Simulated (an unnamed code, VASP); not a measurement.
# Cross-check of P between VASP and the unnamed code

One calculation is typed for both programs; each brings its own data sets. How far apart do they land? The cell is taken from a series of runs on this material, whose earlier steps may have relaxed, scaled, displaced or heated it; both programs get it as it stands.

Calculated with the unnamed code; plane waves, with VASP 6.6.1 beside it; LDA.

## (1) Set-up

It takes space group Cmce (No. 64, orthorhombic). The conventional cell has a = 3.306 Å, b = 10.160 Å, c = 4.121 Å, α = 90.00°, β = 90.00°, γ = 90.00°. Nearest to P lie 3 P at 2.22 to 2.24 Å.

## (2) the unnamed code: zone-centre phonons, LDA

Unnamed-code runs on norm-conserving files, of PseudoDojo where its log says so.

Second derivatives magnify differences that forces hide, and they need a tight electronic threshold.

Input file input.yaml:

```yaml
crystal:
  lattice:
    - [1.653076324, -5.080037783, 0.0]
    - [1.653076324, 5.080037783, 0.0]
    - [0.0, 0.0, 4.121099877]
  atoms:
    - { symbol: P, position: [0.8935293152, 0.1064706848, 0.070954359] }
    - { symbol: P, position: [0.6064706848, 0.3935293152, 0.570954359] }
    - { symbol: P, position: [0.1064706848, 0.8935293152, 0.929045641] }
    - { symbol: P, position: [0.3935293152, 0.6064706848, 0.429045641] }
kpoints:
  mp_grid: { grid: [12, 12, 8] }
hamiltonian:
  xc: lda
  pseudopotentials: { kind: nc, accuracy: standard }
scf:
  occupations: { method: gaussian, width: 0.02721 }
output:
  eigenvalues: true
basis:
  ecutwfc: 653.073
phonons:
  method: dfpt
```

Launch:

```bash
$ dft run input.yaml --threads 8 --pin off --max-ram 16384MiB --backend cpu --events-out ev --progress --plain --runs-dir out
```

The program printed:

```text
Warning: basis.ecutwfc = 653.073 eV is below the records' recommended 653.07327 eV, and the density's cutoff is lower with it unless basis.ecutrho_ratio is high enough to keep the records' density cutoff: compare with a run at a higher cutoff
zone centre: on kpoints.mp_grid the ground state, and the responses unless they are solved on pairs of k-points, stand on 320 of the mesh's 1152 k-points, reduced under 2 symmetry operations, with k and −k counted as one. Each operation leaves every solved displacement unchanged or reverses it
Engine: dft, aarch64-unknown-linux-gnu
Pseudopotentials: kind: nc
Pseudopotential: P, nc, valence charge 5, recommended cutoff 653.07327 eV (normal), P.nc.paw (PseudoDojo's, or run here from an input of PseudoDojo's; its table is named by hamiltonian.pseudopotentials.accuracy)
Functional definition: SPW92
  exchange = slater_x
  correlation = pw_c
Crystal: 4 atoms, lattice volume = 69.215 Å³
Basis set: ecut = 653.073 eV, 2603 PW (Γ), exchange–correlation on 96×96×72 points (8 copies of the dense FFT grid, shifted against one another)
Bands: 14, of which v1, the nominal top of the filled ones, is band 10 counted from 1 (9 counted from 0)
Symmetry: 8 space group operations
k-points: 320 of 1152 (irreducible under 2 space group operations, time reversal used)
Non-local potential: P, projectors of the file, l = 0: 2, l = 1: 2, l = 2: 2
Initial density: superposition of atomic densities (chi_scale 0.1, normalization cell)
Initial wavefunctions: pseudopotential atomic-orbital guess
Functional: x = slater, c = lda
SCF iter   1: F=—  HF=-757.176305 eV  |F-HF|=—  |Δ(HF+E_count)|=         —  Δρ=4.03e-2  dr2=7.33e-1  ethr=3.10e-3  ⟨swp⟩=7.3  Hψ=32913  notcnv=0
preconditioner: auto → none  [insulator: Δε(μ)=0.045 eV  Ē_g=9.130 eV  σ=0.027 eV  W_gap=0.76  n_scr=12 (ndim 8)  ℏωp=20.0 eV  f_vac=0.000  D(μ)=0.17/eV (n_scr^D=0)  ε∞_Penn≈5.8]
SCF iter   2: F=—  HF=-757.005848 eV  |F-HF|=—  |Δ(HF+E_count)|=   1.70e-1  Δρ=1.86e-2  dr2=1.34e-1  ethr=3.10e-3  ⟨swp⟩=1.0  Hψ=7040  notcnv=0
SCF iter   3: F=—  HF=-756.978975 eV  |F-HF|=—  |Δ(HF+E_count)|=   2.69e-2  Δρ=2.73e-3  dr2=1.92e-2  ethr=6.72e-4  ⟨swp⟩=2.9  Hψ=7826  notcnv=0
SCF iter   4: F=—  HF=-756.973936 eV  |F-HF|=—  |Δ(HF+E_count)|=   5.04e-3  Δρ=9.35e-4  dr2=1.17e-3  ethr=9.58e-5  ⟨swp⟩=3.0  Hψ=9223  notcnv=0
SCF iter   5: F=—  HF=-756.973617 eV  |F-HF|=—  |Δ(HF+E_count)|=   3.18e-4  Δρ=2.17e-4  dr2=2.59e-5  ethr=5.84e-6  ⟨swp⟩=2.0  Hψ=6743  notcnv=0
SCF iter   6: F=—  HF=-756.973610 eV  |F-HF|=—  |Δ(HF+E_count)|=   7.27e-6  Δρ=2.09e-5  dr2=1.60e-7  ethr=1.29e-7  ⟨swp⟩=2.4  Hψ=7493  notcnv=0
SCF iter   7: F=—  HF=-756.973630 eV  |F-HF|=—  |Δ(HF+E_count)|=   2.01e-5  Δρ=4.21e-6  dr2=1.31e-8  ethr=8.01e-10  ⟨swp⟩=2.3  Hψ=7684  notcnv=0
SCF iter   8: F=—  HF=-756.973630 eV  |F-HF|=—  |Δ(HF+E_count)|=   4.47e-9  Δρ=5.65e-7  dr2=1.65e-10  ethr=6.53e-11  ⟨swp⟩=2.1  Hψ=7172  notcnv=0
SCF iter   9: F=-756.973630 eV  HF=-756.973630 eV  |F-HF|=2.05e-12  |Δ(HF+E_count)|=  7.05e-12  Δρ=8.28e-8  dr2=4.24e-12  ethr=1.00e-12  ⟨swp⟩=8.1  Hψ=29123  notcnv=0
SCF 1 converged in 9 iterations: F = -756.973630 eV  dr2 = 4.24e-12
DFPT response loops at Γ: preconditioner auto → Kerker (q_TF=auto, 2.218 Å⁻¹) (partly filled bands, converged f_vac=0.000); β = 1.00, the filter's whole step (`scf.mixing.beta` (0.50) is not read by the response loops under this deck's `scf.mixing.preconditioner`; to damp them name `kerker` or `kerker_dos`, under which they read `scf.mixing.beta`, and type it under 1.00, their step now; both keys bind the ground state too); Broyden in place of MSR1
SCF converged after 9 iterations
Free energy (F): -756.973630 eV
Harris-Foulkes:  -756.973630 eV  (|F-HF|=2.05e-12)
Internal energy: -756.973523 eV  (E = F + TS)
E sigma→0 (E₀):  -756.973576 eV
Entropy (-TS):   -0.000108 eV (-0.027 meV/atom)
Fermi energy:    8.512089 eV
--- Per-component energies (eV) ---
  E_band       = 34.844194
  E_kinetic    = 276.901338
  E_local      = -227.096860  (includes V_loc(G=0)·N_el)
  E_nonlocal   = 116.119941
  E_hartree    = 56.760348
  E_xc         = -224.242180
  E_vxc        = -244.600919  (∫ρ·V_xc dr)
  E_ewald      = -755.416110
  E_smearing   = -0.000108  (= −TS)
  E_closure    = -0.000000  (closes the sum)
  Σ components = -756.973630   (vs F -756.973630, Δ=0.00e0)
--- Band table (eV; the first three rows and the last of 320) ---
  k-point 0: bands = [... 6 lower, 4.4391, 5.6361, 5.8654, 7.2041, 9.5687, 9.7292, 10.4006, 12.0785]
  k-point 1: bands = [... 6 lower, 4.5114, 5.8745, 6.6135, 6.6194, 9.6029, 10.3379, 10.4618, 11.6668]
  k-point 2: bands = [... 6 lower, 4.7822, 5.7813, 5.8640, 7.8665, 9.9835, 9.9975, 10.9830, 11.5608]
  k-point 319: bands = [... 6 lower, 6.1257, 6.1257, 7.3517, 7.3517, 9.8096, 9.8096, 11.3079, 11.3079]
--- Phonons (Γ-DFPT): 3 representative perturbations + reference, on 320 of 1152 k-points (Σ response iterations 9) ---
  k mesh reduced under 2 symmetry operations, with k and −k counted as one. Each operation leaves every solved displacement unchanged or reverses it
  ASR residual: 1.786e-5 → 0.000e0 eV/Å²; symmetrization residual: 3.598e-7 eV/Å²
  ASR residual per site (eV/Å²): 1.79e-5 1.79e-5 1.79e-5 1.79e-5
  Γ frequencies (cm⁻¹): 0.00 0.00 0.00 97.50 178.09 214.99 352.49 393.05 413.37 418.59 441.93 457.27
  non-analytic LO–TO correction: not included (Born effective charges unavailable; polar crystals: no LO–TO splitting at Γ)
```

Run time: 21 s. Hardware: 8 threads of Arm Neoverse V2, shared host; peak memory 2.2 GiB.

## (3) VASP: zone-centre phonons, LDA

The same cell, functional (in two slightly different forms), mesh and smearing now go to VASP, with its own data sets.

Lines of VASP's logs that name or quote its potential files are left out.

Input file INCAR:

```
SYSTEM = P
PREC = Accurate
ENCUT = 500
EDIFF = 1E-08
NELM = 120
ISMEAR = 0
SIGMA = 0.02721
LREAL = .FALSE.
ALGO = Normal
GGA = CA
NBANDS = 16
LORBIT = 11
LWAVE = .FALSE.
LCHARG = .FALSE.
ISIF = 2
IBRION = 8
LASPH = .TRUE.
GGA_COMPAT = .FALSE.
KPAR = 2
```

Input file POSCAR:

```
P
1.0
    1.6530763240     -5.0800377830      0.0000000000
    1.6530763240      5.0800377830      0.0000000000
    0.0000000000      0.0000000000      4.1210998770
P
4
Direct
    0.8935293152      0.1064706848      0.0709543590
    0.6064706848      0.3935293152      0.5709543590
    0.1064706848      0.8935293152      0.9290456410
    0.3935293152      0.6064706848      0.4290456410
```

Input file KPOINTS:

```
Automatic mesh
0
Gamma
12 12 8
0 0 0
```

Potentials, in the order of the species: P (LDA family, release 64).

Launch:

```bash
$ mpirun -np 2 vasp_std
```

The program printed:

```text
[banner, memory and clock lines left out]
running    2 mpi-ranks, on    1 nodes
 distrk:  each k-point on    1 cores,    2 groups
 distr:  one band on    1 cores,    1 groups

 POSCAR found type information on POSCAR P
 POSCAR found :  1 types and       4 ions
 LDA part: xc-table for (Slater(with rela. corr.)+CA(PZ))
 , standard interpolation
 POSCAR, INCAR and KPOINTS ok, starting setup
 FFT: planning ... GRIDC
 FFT: planning ... GRID_SOFT
 FFT: planning ... GRID
 WAVECAR not read
 entering main loop
       N       E                     dE             d eps       ncg     rms          rms(c)
DAV:   1     0.531030233575E+02    0.53103E+02   -0.83563E+03  6880   0.104E+03
DAV:   2    -0.212046635984E+02   -0.74308E+02   -0.71852E+02  9392   0.159E+02
DAV:   3    -0.243188021129E+02   -0.31141E+01   -0.30982E+01  9432   0.349E+01
DAV:   4    -0.243485131632E+02   -0.29711E-01   -0.29704E-01  8512   0.410E+00
DAV:   5    -0.243490212910E+02   -0.50813E-03   -0.50810E-03  9560   0.497E-01    0.108E+01
DAV:   6    -0.241860382035E+02    0.16298E+00   -0.88831E-02  8144   0.166E+00    0.628E+00
DAV:   7    -0.241169988898E+02    0.69039E-01   -0.13839E-01  8920   0.207E+00    0.343E-01
DAV:   8    -0.241159963857E+02    0.10025E-02   -0.13538E-02  8048   0.747E-01    0.180E-01
DAV:   9    -0.241159984484E+02   -0.20627E-05   -0.65440E-04  9312   0.162E-01    0.843E-02
DAV:  10    -0.241159827561E+02    0.15692E-04   -0.10669E-04  8480   0.565E-02    0.367E-02
DAV:  11    -0.241159822706E+02    0.48549E-06   -0.10357E-05  8872   0.220E-02    0.995E-03
DAV:  12    -0.241159822874E+02   -0.16786E-07   -0.58025E-07  8880   0.481E-03    0.317E-03
DAV:  13    -0.241159822789E+02    0.85311E-08   -0.81678E-08  8600   0.181E-03
   1 F= -.24115982E+02 E0= -.24115928E+02  d E =-.108063E-03
 Linear response reoptimize wavefunctions to high precision
DAV:   1    -0.241159822789E+02   -0.31832E-10   -0.14895E-08  9032   0.697E-04
DAV:   2    -0.241159822790E+02   -0.89130E-10   -0.95204E-10  4736   0.200E-04
 Linear response DOF=           3
 Linear response progress:
  Degree of freedom:   1/  3
       N       E                     dE             d eps       ncg     rms          rms(c)
RMM:   1    -0.475029213098E-01   -0.47503E-01    0.10048E-02 46547   0.142E+00
RMM:   2    -0.436379531829E-01    0.38650E-02   -0.26975E-03 29642   0.322E-01    0.142E-01
RMM:   3    -0.437467076588E-01   -0.10875E-03   -0.19377E-04 31021   0.652E-02    0.775E-02
RMM:   4    -0.439457016868E-01   -0.19899E-03   -0.11274E-04 30196   0.454E-02    0.128E-02
RMM:   5    -0.439073717759E-01    0.38330E-04   -0.35455E-06 31706   0.122E-02    0.343E-03
RMM:   6    -0.439094967438E-01   -0.21250E-05    0.24426E-08 32235   0.181E-03    0.237E-03
RMM:   7    -0.439146789429E-01   -0.51822E-05   -0.27756E-07 31953   0.103E-03    0.210E-04
RMM:   8    -0.439132244592E-01    0.14545E-05    0.80142E-08 33137   0.276E-04    0.135E-04
RMM:   9    -0.439130326556E-01    0.19180E-06    0.35251E-09 33814   0.850E-05    0.151E-05
RMM:  10    -0.439130753007E-01   -0.42645E-07   -0.17079E-08 33603   0.254E-05    0.110E-05
RMM:  11    -0.439130283498E-01    0.46951E-07    0.14577E-08 33931   0.148E-05    0.146E-06
RMM:  12    -0.439130267897E-01    0.15601E-08    0.34281E-08 32898   0.877E-06    0.719E-07
 first order change of Fermi-energy  -0.45068E-04
 force on displaced ion       1 direction 1 : -10.813  -0.001  -0.002
 Linear response progress:
  Degree of freedom:   2/  3
       N       E                     dE             d eps       ncg     rms          rms(c)
RMM:   1    -0.608385343619E-01   -0.60839E-01    0.26485E-03 25327   0.148E+00
RMM:   2    -0.553628141538E-01    0.54757E-02   -0.31053E-03 16419   0.349E-01    0.152E-01
RMM:   3    -0.553552963832E-01    0.75178E-05   -0.33965E-04 17243   0.795E-02    0.857E-02
RMM:   4    -0.554187936801E-01   -0.63497E-04   -0.10279E-04 17329   0.356E-02    0.282E-02
RMM:   5    -0.554418433711E-01   -0.23050E-04   -0.17266E-05 17291   0.118E-02    0.456E-03
RMM:   6    -0.554422723725E-01   -0.42900E-06   -0.16934E-06 17668   0.261E-03    0.184E-03
RMM:   7    -0.554425299937E-01   -0.25762E-06    0.43003E-07 17960   0.944E-04    0.346E-04
RMM:   8    -0.554431774297E-01   -0.64744E-06    0.37832E-08 18282   0.251E-04    0.118E-04
RMM:   9    -0.554432114996E-01   -0.34070E-07    0.49947E-08 18740   0.739E-05    0.279E-05
RMM:  10    -0.554431635143E-01    0.47985E-07    0.16515E-08 18494   0.258E-05    0.757E-06
RMM:  11    -0.554431731783E-01   -0.96640E-08   -0.33801E-08 18938   0.126E-05    0.160E-06
 first order change of Fermi-energy   0.54548E+00
 force on displaced ion       1 direction 2 :   0.000  -8.657  -0.595
 Linear response progress:
  Degree of freedom:   3/  3
       N       E                     dE             d eps       ncg     rms          rms(c)
RMM:   1    -0.570401686592E-01   -0.57040E-01    0.25343E-04 26697   0.149E+00
RMM:   2    -0.500812624645E-01    0.69589E-02   -0.38937E-03 16314   0.376E-01    0.161E-01
RMM:   3    -0.500051346647E-01    0.76128E-04   -0.26893E-04 17186   0.724E-02    0.888E-02
RMM:   4    -0.500341707794E-01   -0.29036E-04   -0.90077E-05 17064   0.356E-02    0.224E-02
RMM:   5    -0.500457984902E-01   -0.11628E-04   -0.67145E-06 17556   0.927E-03    0.392E-03
RMM:   6    -0.500430485952E-01    0.27499E-05    0.25285E-06 17536   0.254E-03    0.147E-03
RMM:   7    -0.500445020465E-01   -0.14535E-05    0.10843E-06 18277   0.845E-04    0.399E-04
RMM:   8    -0.500451772801E-01   -0.67523E-06    0.11494E-07 17962   0.288E-04    0.903E-05
RMM:   9    -0.500449913444E-01    0.18594E-06    0.85283E-08 18294   0.814E-05    0.385E-05
RMM:  10    -0.500449564074E-01    0.34937E-07   -0.31319E-08 18517   0.266E-05    0.627E-06
RMM:  11    -0.500449826592E-01   -0.26252E-07   -0.23047E-08 18841   0.148E-05    0.223E-06
RMM:  12    -0.500449777172E-01    0.49421E-08   -0.21467E-08 17671   0.928E-06    0.589E-07
 first order change of Fermi-energy   0.76976E+00
 force on displaced ion       1 direction 3 :   0.000  -0.579 -12.477
 Linear response finished
```

[end of part 1 of 2]

[Lines on the potential files, build, host, timing and source positions are cut from VASP's logs without a mark.]

[Logs are printed without paths, hosts, clocks, repeated set-up lines and the standing remarks that a program may print on its own settings, such as how far it seeks lower states.]

[Hosts, paths, dates, database ids (printed as entryN), source tags and the programs' standing remarks are cut or masked in the printed files.]

[VASP runs that did not converge can be left out without a line of their own.]
